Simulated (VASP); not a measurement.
# PbS with r2SCAN: from relaxation to properties

What structure does PbS take at this level, and what are its properties? The steps: full relaxation (r2SCAN), single point with fields (r2SCAN), bands along the symmetry lines (r2SCAN), total and projected DOS (r2SCAN), field gradients at the nuclei (r2SCAN), vibrations at Γ (r2SCAN) and band structure (r2SCAN), changed input. The start is a computed cell from the Materials Project.

Main program and level: VASP 6.6.1; r2SCAN; plane waves and PAW (Pb_d, S).

Report form: the programs' logs are mostly left out.

## Step 1: The structure

Before any relaxation, the start is as follows. Symmetry: Pnma, No. 62, orthorhombic system. The conventional cell has a = 8.433 Å, b = 4.231 Å, c = 5.982 Å, α = 90.00°, β = 90.00°, γ = 90.00°. Nearest to Pb lie 6 S at 2.98 to 3.00 Å. Nearest to S lie 6 Pb at 2.98 to 3.00 Å. Farther neighbours and most contacts between anions are not listed.

As a file:

```cif
data_structure
_symmetry_space_group_name_H-M 'P 1'
_symmetry_Int_Tables_number 1
_cell_length_a 8.4332
_cell_length_b 4.2305
_cell_length_c 5.9825
_cell_angle_alpha 90.000
_cell_angle_beta 90.000
_cell_angle_gamma 90.000
_cell_volume 213.44
loop_
_atom_site_label
_atom_site_type_symbol
_atom_site_fract_x
_atom_site_fract_y
_atom_site_fract_z
_atom_site_occupancy
Pb1 Pb 0.12376 0.75000 0.75009 1
Pb2 Pb 0.62376 0.75000 0.74991 1
Pb3 Pb 0.87624 0.25000 0.24991 1
Pb4 Pb 0.37624 0.25000 0.25009 1
S5 S 0.87476 0.25000 0.75095 1
S6 S 0.37476 0.25000 0.74905 1
S7 S 0.12524 0.75000 0.24905 1
S8 S 0.62524 0.75000 0.25095 1
```

## Step 2: Full relaxation (r2SCAN)

The start need not lie at this functional's minimum. ISIF = 3 frees volume, shape and positions, and EDIFFG sets the threshold on forces and stress at which the search stops. r2SCAN adds the kinetic-energy density, costs more than a GGA and is run with LASPH.

INCAR

```
SYSTEM = PbS
PREC = Accurate
ENCUT = 400
EDIFF = 1E-06
NELM = 100
ISMEAR = 0
SIGMA = 0.05
LREAL = .FALSE.
ALGO = Normal
METAGGA = R2SCAN
LASPH = .TRUE.
NBANDS = 49
LORBIT = 11
LWAVE = .FALSE.
LCHARG = .FALSE.
KPAR = 4
IBRION = 2
NSW = 60
ISIF = 3
EDIFFG = -0.01
```

POSCAR

```
PbS
1.0
    8.4331939300      0.0000000000      0.0000000000
    0.0000000000      4.2305071600      0.0000000000
    0.0000000000      0.0000000000      5.9824948000
Pb S
4 4
Direct
    0.1237649400      0.7500000000      0.7500887600
    0.6237649400      0.7500000000      0.7499112400
    0.8762350600      0.2500000000      0.2499112400
    0.3762350600      0.2500000000      0.2500887600
    0.8747563400      0.2500000000      0.7509490300
    0.3747563400      0.2500000000      0.7490509700
    0.1252436600      0.7500000000      0.2490509700
    0.6252436600      0.7500000000      0.2509490300
```

KPOINTS

```
Automatic mesh
0
Gamma
3 5 4
0 0 0
```

The projector-augmented-wave data sets are Pb_d and S (PBE family, release 64).

Launch:

```
mpirun -np 4 vasp_std
```

Wall time 3.8 min (4 MPI ranks of Intel Xeon 6975P-C (Granite Rapids), shared host); peak memory 1.2 GiB.

The gap is read on the k-mesh alone, so it is an upper bound where the band edges lie off the mesh. The PAW data sets were made with PBE, which is usual practice but a small mismatch for other functionals. The run keeps the 8 symmetry operations of its start, so it cannot find a distortion of lower symmetry.

The steps of the relaxation:

```csv
step,energy less that of the first step (eV),largest force (eV/Å),pressure (GPa),volume (Å³)
1,0.0000,0.0114,-0.07,213.44
2,-0.0004,0.0108,0.04,213.06
3,-0.0004,0.0127,0.06,213.07
4,-0.0004,0.0119,0.04,213.10
5,-0.0005,0.0095,0.00,213.26
```

```csv
"conventional cell, symmetrised",before,after,change
a (Å),8.433,8.432,-0.0 %
b (Å),4.231,4.222,-0.2 %
c (Å),5.982,5.990,+0.1 %
volume (Å³/atom),26.68,26.66,-0.1 %
```

Final coordinates:

```cif
data_structure
_symmetry_space_group_name_H-M 'P 1'
_symmetry_Int_Tables_number 1
_cell_length_a 8.4317
_cell_length_b 4.2224
_cell_length_c 5.9901
_cell_angle_alpha 90.000
_cell_angle_beta 90.000
_cell_angle_gamma 90.000
_cell_volume 213.26
loop_
_atom_site_label
_atom_site_type_symbol
_atom_site_fract_x
_atom_site_fract_y
_atom_site_fract_z
_atom_site_occupancy
Pb1 Pb 0.12390 0.75000 0.75008 1
Pb2 Pb 0.62390 0.75000 0.74992 1
Pb3 Pb 0.87610 0.25000 0.24992 1
Pb4 Pb 0.37610 0.25000 0.25008 1
S5 S 0.87478 0.25000 0.75085 1
S6 S 0.37478 0.25000 0.74915 1
S7 S 0.12522 0.75000 0.24915 1
S8 S 0.62522 0.75000 0.25085 1
```

A gap read on the k-mesh alone can miss the band edges.

Numbers from this step:

```yaml
electrons: 80
bands: 49
irreducible_k_points: 18
symmetry_operations: 8
free_energy_toten: -262.4351 eV
fermi_energy: 5.666 eV
pressure: 2.40e-4 GPa
metallic: no
valence_top_at_k: 0, 0, 0.5
conduction_bottom_at_k: 0, 0, 0.5
least_direct_gap_at_k: 0, 0, 0.5
scf_cycles_over_all_ionic_steps: 31
gap_on_the_k_mesh: 0.7014 eV
least_direct_gap_on_the_k_mesh: 0.7014 eV
```

It ends with a largest force of 0.009 eV/Å and a pressure of 0.00 GPa.

## Step 3: Single point with fields (r2SCAN)

The relaxed cell gets a fresh self-consistent run, on a basis set for its own volume, to fix the density and to check the remaining stress.

INCAR, as its differences from that of step 2:

```diff
@@ -14,7 +14,5 @@
 LWAVE = .FALSE.
-LCHARG = .FALSE.
-KPAR = 4
-IBRION = 2
-NSW = 60
-ISIF = 3
-EDIFFG = -0.01
+LCHARG = .TRUE.
+ISIF = 2
+LELF = .TRUE.
+LVHAR = .TRUE.
```

POSCAR

```
PbS
1.0
    8.4317195005      0.0000000000      0.0000000000
    0.0000000000      4.2223941724      0.0000000000
    0.0000000000      0.0000000000      5.9900635911
Pb S
4 4
Direct
    0.1238985328      0.7500000000      0.7500778889
    0.6238985328      0.7500000000      0.7499221111
    0.8761014672      0.2500000000      0.2499221111
    0.3761014672      0.2500000000      0.2500778889
    0.8747798565      0.2500000000      0.7508476939
    0.3747798565      0.2500000000      0.7491523061
    0.1252201435      0.7500000000      0.2491523061
    0.6252201435      0.7500000000      0.2508476939
```

KPOINTS is that of step 2.

Launch:

```
mpirun -np 4 vasp_std
```

The job ended after 84 s (4 MPI ranks; peak memory 0.73 GiB; 5 min of CPU time).

This step gave:

* SCF cycles: 14
* bands: 52
* Fermi energy: 5.618 eV
* pressure: -0.02418 GPa

Valence electrons inside each PAW sphere by angular momentum. Sphere charges, by row:

```csv
atom,s (e),p (e),d (e),tot (e)
Pb1,1.488,0.476,9.839,11.8
Pb2,1.488,0.476,9.839,11.8
Pb3,1.488,0.476,9.839,11.8
Pb4,1.488,0.476,9.839,11.8
S5,1.335,2.364,0,3.699
S6,1.335,2.364,0,3.699
S7,1.335,2.364,0,3.699
S8,1.335,2.364,0,3.699
```

ELF in the ac plane at fractional y = 0.250, with atoms of Pb and S within 0.2 Å of it. It is the smooth field of the valence electrons, not physical close to the nuclei.

Ten even steps from '_' (0.02) to '@' (0.85), each cell a mean:
```
::________..--++**##**==::________..--++####**++
**::______==##@@@@@@@@%%**::____..==##@@@@@@@@%%
%%--____..**@@@@@@%%@@@@%%--____..**@@@@@@%%@@@@
%%==..__::##@@@@**==%%@@%%==____::**@@@@**++%%@@
%%==____::##@@@@**++%%@@%%==____::**@@@@**++%%@@
%%--____..**@@@@@@@@@@@@%%--____..++@@@@@@@@@@@@
++::______==##@@@@@@@@%%**::______--##@@@@@@@@%%
::________..--++******==::________..--++******==
____________....::::::..____________....::::::..
..__________::--======--..__________::--======--
--..______..==++====++++--..______..==++====++++
==..______::++==::..--++==..______::++==::..::++
==..______::++--::==..++==..______::++--::==::++
==..______::++==::..--++==..______::++==::..--++
--..______..==++++==++++--..______..--++++==++++
..__________::--======--..__________::--======--
____________....::::::..____________....::::::..
```
Columns run along a (8.4 Å), rows up along c (6.0 Å). Atoms in or near the plane, at fractional coordinates: Pb at (0.88, 0.25), Pb at (0.38, 0.25), S at (0.87, 0.75), S at (0.37, 0.75).

Valence density in the ac plane at fractional y = 0.250, with atoms of Pb and S within 0.2 Å of it. It is the smooth field of the valence electrons, not physical close to the nuclei.

Ten steps, logarithmic in the rise over the least value, from '0' (0.0 e/Å³) to '9' (7.7 e/Å³), each cell a mean:
```
100000123322100000123332
210001244543210001244543
210002355554310012355554
310012454355310012454355
310012455355310012454355
210002355554210002355554
100001234543200001234443
100000123322100000123322
000000122221000000122221
100000134442100000134442
210001357764210001357764
310002478986310012478986
310012579997410012579997
310002478986310002478986
210001356764210001357764
100000134432100000134432
000000112221000000122221
```
Columns run along a (8.4 Å), rows up along c (6.0 Å). Atoms in or near the plane, at fractional coordinates: Pb at (0.88, 0.25), Pb at (0.38, 0.25), S at (0.87, 0.75), S at (0.37, 0.75).

Electrostatic potential energy in the ac plane at fractional y = 0.250, with atoms of Pb and S within 0.2 Å of it. With pseudopotentials it is smooth inside the atoms' cores, unlike the true potential.

Values in eV, 9 rows by 16 columns, each cell a mean:
```
  3   3   3   3   2  -3  -4   1   3   3   3   3   2  -3  -5   1
  2   3   3   3  -8 -54 -66 -21   1   3   3   3  -7 -56 -67 -22
  1   3   3   2 -11 -66 -79 -28   1   3   3   2  -9 -67 -78 -28
  3   3   3   3   1  -7 -11  -1   3   3   3   3   1  -7 -10  -1
  2   3   3   3   1  -1  -2   0   2   3   3   3   1  -1  -2   0
 -1   2   3   1 -10 -38 -46 -20  -2   2   3   1  -9 -38 -45 -21
 -6   2   3  -1 -29 -79 -87 -52  -7   2   3  -1 -28 -80 -87 -53
 -2   2   3   0 -14 -50 -59 -28  -3   2   3   0 -14 -51 -59 -29
  2   3   3   3   0  -4  -6  -1   2   3   3   3   0  -4  -6  -1
```
Columns run along a (8.4 Å; values clipped at the 3rd and 97th percentile), rows up along c (6.0 Å). Atoms in or near the plane, at fractional coordinates: Pb at (0.88, 0.25), Pb at (0.38, 0.25), S at (0.87, 0.75), S at (0.37, 0.75).

In this run the pressure is -0.02 GPa, small enough to go on.

## Step 4: Bands along the symmetry lines (r2SCAN)

Levels along the symmetry lines show where the bands peak and cross; KPOINTS_OPT computes them in the converged potential.

INCAR

```
SYSTEM = PbS
PREC = Accurate
ENCUT = 400
EDIFF = 1E-06
NELM = 100
ISMEAR = 0
SIGMA = 0.05
LREAL = .FALSE.
ALGO = Normal
METAGGA = R2SCAN
LASPH = .TRUE.
NBANDS = 61
LORBIT = 11
LWAVE = .FALSE.
LCHARG = .FALSE.
KPAR = 4
```

POSCAR is that of step 3.

KPOINTS is that of step 3.

KPOINTS_OPT

```
Line mode
12
Line-mode
Reciprocal
  0.00000000   0.00000000   0.00000000 GAMMA
  0.00000000   0.50000000   0.00000000 X

  0.00000000   0.50000000   0.00000000 X
  0.00000000   0.50000000   0.50000000 S

  0.00000000   0.50000000   0.50000000 S
  0.00000000   0.00000000   0.50000000 Y

  0.00000000   0.00000000   0.50000000 Y
  0.00000000   0.00000000   0.00000000 GAMMA

  0.00000000   0.00000000   0.00000000 GAMMA
  0.50000000   0.00000000   0.00000000 Z

  0.50000000   0.00000000   0.00000000 Z
  0.50000000   0.50000000   0.00000000 U

  0.50000000   0.50000000   0.00000000 U
  0.50000000   0.50000000   0.50000000 R

  0.50000000   0.50000000   0.50000000 R
  0.50000000   0.00000000   0.50000000 T

  0.50000000   0.00000000   0.50000000 T
  0.50000000   0.00000000   0.00000000 Z

  0.00000000   0.00000000   0.50000000 Y
  0.50000000   0.00000000   0.50000000 T

  0.50000000   0.50000000   0.00000000 U
  0.00000000   0.50000000   0.00000000 X

  0.00000000   0.50000000   0.50000000 S
  0.50000000   0.50000000   0.50000000 R
```

Launch:

```
mpirun -np 4 vasp_std
```

Wall time 8 min (4 MPI ranks); peak memory 1.5 GiB; 29 min of CPU time.

Within 0.02 Å the cell has space group Pmmn; at a tight tolerance a small distortion makes it Pnma. Spin-orbit coupling is off here; with elements this heavy it splits and shifts levels by tenths of an eV or more.

This step gave:

```yaml
bands: 61
fermi_energy: 5.604 eV
pressure: -0.01705 GPa
least_gap_on_mesh_and_path: 0.6945 eV
least_direct_gap_on_mesh_and_path: 0.7013 eV
valence_top_at_k: 0, 0.5, 0.5
```

The electronic bands at the labelled points (eV, zero at the valence-band top; v1 is the highest filled band, c1 the lowest empty one):

```csv
point,v4,v3,v2,v1,c1,c2,c3,c4
Γ,-1.93,-1.92,-0.78,-0.76,1.72,1.73,2.70,2.70
0.45 of the way,-2.03,-2.01,-1.94,-1.35,3.27,3.43,3.44,3.81
X,-1.92,-1.92,-0.76,-0.76,1.74,1.74,2.72,2.72
0.55 of the way,-1.86,-1.86,-0.50,-0.50,1.24,1.24,2.45,2.45
S,-1.07,-1.07,0.00,0.00,0.70,0.70,2.24,2.24
0.55 of the way,-1.19,-1.19,-0.99,-0.99,1.76,1.76,2.02,2.02
Y,-1.74,-1.74,-0.01,-0.01,0.69,0.69,2.24,2.24
0.55 of the way,-1.88,-1.50,-0.60,-0.58,1.35,1.36,2.50,2.50
Γ,-1.93,-1.92,-0.78,-0.76,1.72,1.73,2.70,2.70
0.55 of the way,-1.84,-1.75,-1.68,-0.62,1.87,2.69,2.84,3.45
Z,-1.91,-1.91,-1.21,-1.21,2.98,2.98,3.64,3.64
0.45 of the way,-1.52,-1.52,-1.06,-1.06,2.52,2.52,2.59,2.59
U,-2.22,-2.22,-2.22,-2.22,3.75,3.75,3.75,3.75
0.55 of the way,-2.11,-2.11,-2.11,-2.11,3.04,3.04,3.04,3.04
R,-1.03,-1.03,-1.03,-1.03,1.85,1.85,1.85,1.85
0.55 of the way,-0.74,-0.74,-0.73,-0.73,1.68,1.68,1.69,1.69
T,-1.10,-1.10,-1.08,-1.08,1.88,1.88,1.91,1.91
0.55 of the way,-2.03,-2.03,-1.18,-1.18,2.73,2.73,3.24,3.24
Z,-1.91,-1.91,-1.21,-1.21,2.98,2.98,3.64,3.64
jump to Y,-1.74,-1.74,-0.01,-0.01,0.69,0.69,2.24,2.24
0.45 of the way,-1.60,-1.60,-0.40,-0.40,1.10,1.10,2.53,2.53
T,-1.10,-1.10,-1.08,-1.08,1.88,1.88,1.91,1.91
jump to U,-2.22,-2.22,-2.22,-2.22,3.75,3.75,3.75,3.75
0.55 of the way,-2.58,-2.58,-1.07,-1.07,2.15,2.15,3.46,3.46
X,-1.92,-1.92,-0.76,-0.76,1.74,1.74,2.72,2.72
jump to S,-1.07,-1.07,0.00,0.00,0.70,0.70,2.24,2.24
```

Of the projections kept (Pb, S), the largest for each band there; the rest of the weight can lie on other orbitals:

```csv
point,v4,v3,v2,v1,c1,c2,c3,c4
Γ,S 0.92,S 0.92,S 0.62,S 0.62,Pb 0.65,Pb 0.65,Pb 0.93,Pb 0.93
X,S 0.92,S 0.92,S 0.62,S 0.62,Pb 0.65,Pb 0.65,Pb 0.93,Pb 0.93
S,S 0.80,S 0.80,S 0.61,S 0.61,Pb 0.73,Pb 0.73,Pb 1.00,Pb 1.00
Y,S 0.65,S 0.65,S 0.61,S 0.61,Pb 0.73,Pb 0.73,Pb 1.00,Pb 1.00
Γ,S 0.92,S 0.92,S 0.62,S 0.62,Pb 0.65,Pb 0.65,Pb 0.93,Pb 0.93
Z,S 0.92,S 0.92,S 0.76,S 0.76,Pb 0.85,Pb 0.85,Pb 0.96,Pb 0.96
```

The path finds the gap of the mesh within 0.02 eV, so the mesh comes close to both band edges.

## Step 5: Total and projected DOS (r2SCAN)

A density of states needs more k-points than a total energy; ISMEAR = -5 takes tetrahedra, and LORBIT projects the states on the PAW spheres. The mesh is finer than in the run before.

INCAR, as its differences from that of step 4:

```diff
@@ -5,3 +5,3 @@
 NELM = 100
-ISMEAR = 0
+ISMEAR = -5
 SIGMA = 0.05
@@ -16 +16,2 @@
 KPAR = 4
+NEDOS = 2001
```

POSCAR is that of step 4.

KPOINTS

```
Automatic mesh
0
Gamma
4 8 6
0 0 0
```

Launch:

```
mpirun -np 4 vasp_std
```

It took 4.2 min on 4 MPI ranks; peak memory 2 GiB.

Numbers from this step:

| Property | Result |
| --- | --- |
| irreducible k-points | 60 |
| free energy (TOTEN) | -262.4452 eV |
| Fermi energy | 5.407 eV |
| pressure | -0.02994 GPa |
| gap on the k-mesh | 0.6944 eV |
| least direct gap on the k-mesh | 0.7011 eV |

The density of states has structure finer than the step of the table below, so its rows give means over 0.5 eV, whole bins alone (the curve runs from -12.0 to 2.42 eV). Peaks (eV: height): total -8.25: 8.54, -2.35: 9.70, -1.05: 7.59; S p -2.35: 4.00, -1.05: 3.16; Pb p -3.07: 0.707; Pb s -8.25: 4.96, -1.05: 1.02; S s -7.76: 0.388, -1.05: 0.0523, 2.34: 0.266.

States under -12.0 eV and over 2.4 eV are left out. Density of states against energy, zero at the valence-band top; means over each step; values in states/eV/cell:

```csv
energy (eV),total,S p,Pb p,Pb s,S s
-9.5,0,0,0,0,0
-9.0,0.437,0.0288,6.2e-4,0.242,0.00610
-8.5,5.86,0.336,0.0127,3.34,0.149
-8.0,6.03,0.287,0.0165,3.48,0.337
-7.5,2.72,0.108,0.00795,1.53,0.288
-7.0,0.685,0.0273,0.00208,0.352,0.128
-6.5,0.233,0.00627,5.6e-4,0.122,0.0515
-6.0,0.00333,2.9e-5,0,0.00177,7.9e-4
-5.5,2.9e-5,7.8e-6,3.6e-6,0,0
-5.0,0.603,0.159,0.0787,0.00769,4.1e-4
-4.5,2.53,0.704,0.315,0.0319,0.00461
-4.0,3.96,1.20,0.461,0.0533,0.0118
-3.5,6.28,2.10,0.672,0.0731,0.0204
-3.0,7.28,2.67,0.673,0.108,0.0262
-2.5,8.40,3.39,0.589,0.176,0.0330
-2.0,6.93,3.04,0.314,0.208,0.0266
-1.5,4.57,1.84,0.221,0.486,0.0290
-1.0,5.91,2.39,0.215,0.846,0.0439
-0.5,1.43,0.551,0.0535,0.257,0.0122
0.0,0.0272,0.0103,8.7e-4,0.00573,1.3e-4
0.5,0.00107,3.4e-5,3.0e-4,0,9.1e-5
1.0,0.270,0.0139,0.0744,0.00190,0.0229
1.5,1.90,0.119,0.558,0.0171,0.138
2.0,4.10,0.267,1.33,0.0342,0.247
```

The gap on this mesh is 0.69 eV. In the top eV of the valence band the largest shares in the PAW spheres are S p 39 % and Pb s 17 %; in the lowest eV of the conduction band, Pb p 29 %, S s 8 % and S p 6 %. The rest lies in smaller channels or between the spheres.

## Step 6: Field gradients at the nuclei (r2SCAN)

Field gradients probe how far the charge around each nucleus departs from cubic symmetry; LASPH keeps the non-spherical terms inside the spheres.

INCAR

```
SYSTEM = PbS
PREC = Accurate
ENCUT = 400
EDIFF = 1E-07
NELM = 100
ISMEAR = 0
SIGMA = 0.05
LREAL = .FALSE.
ALGO = Normal
METAGGA = R2SCAN
LASPH = .TRUE.
NBANDS = 49
LORBIT = 11
LWAVE = .FALSE.
LCHARG = .FALSE.
KPAR = 4
LEFG = .TRUE.
```

POSCAR is that of step 5.

KPOINTS

```
Automatic mesh
0
Gamma
3 5 4
0 0 0
```

Launch:

```
mpirun -np 4 vasp_std
```

Elapsed: 97 s, on 4 MPI ranks; peak memory 1.2 GiB; 6 min of CPU time.

This step gave:

* SCF cycles: 18
* bands: 49
* irreducible k-points: 18
* free energy (TOTEN): -262.4351 eV
* Fermi energy: 5.666 eV
* pressure: -0.007607 GPa
* valence top at k: 0, 0, 0.5
* gap on the k-mesh: 0.7013 eV
* least direct gap on the k-mesh: 0.7013 eV

[end of part 1 of 2]

[Lines on the potential files, build, host, timing and source positions are cut from VASP's logs without a mark.]

[Logs are printed without paths, hosts, clocks, repeated set-up lines and the standing remarks that a program may print on its own settings, such as how far it seeks lower states.]

[Hosts, paths, dates, database ids (printed as entryN), source tags and the programs' standing remarks are cut or masked in the printed files.]

[A measured line is paired with the nearest computed mode of its activity, which favours agreement.]

[In band tables of VASP the shares of atoms and orbitals are scaled to a sum of 1 inside the atoms' spheres.]
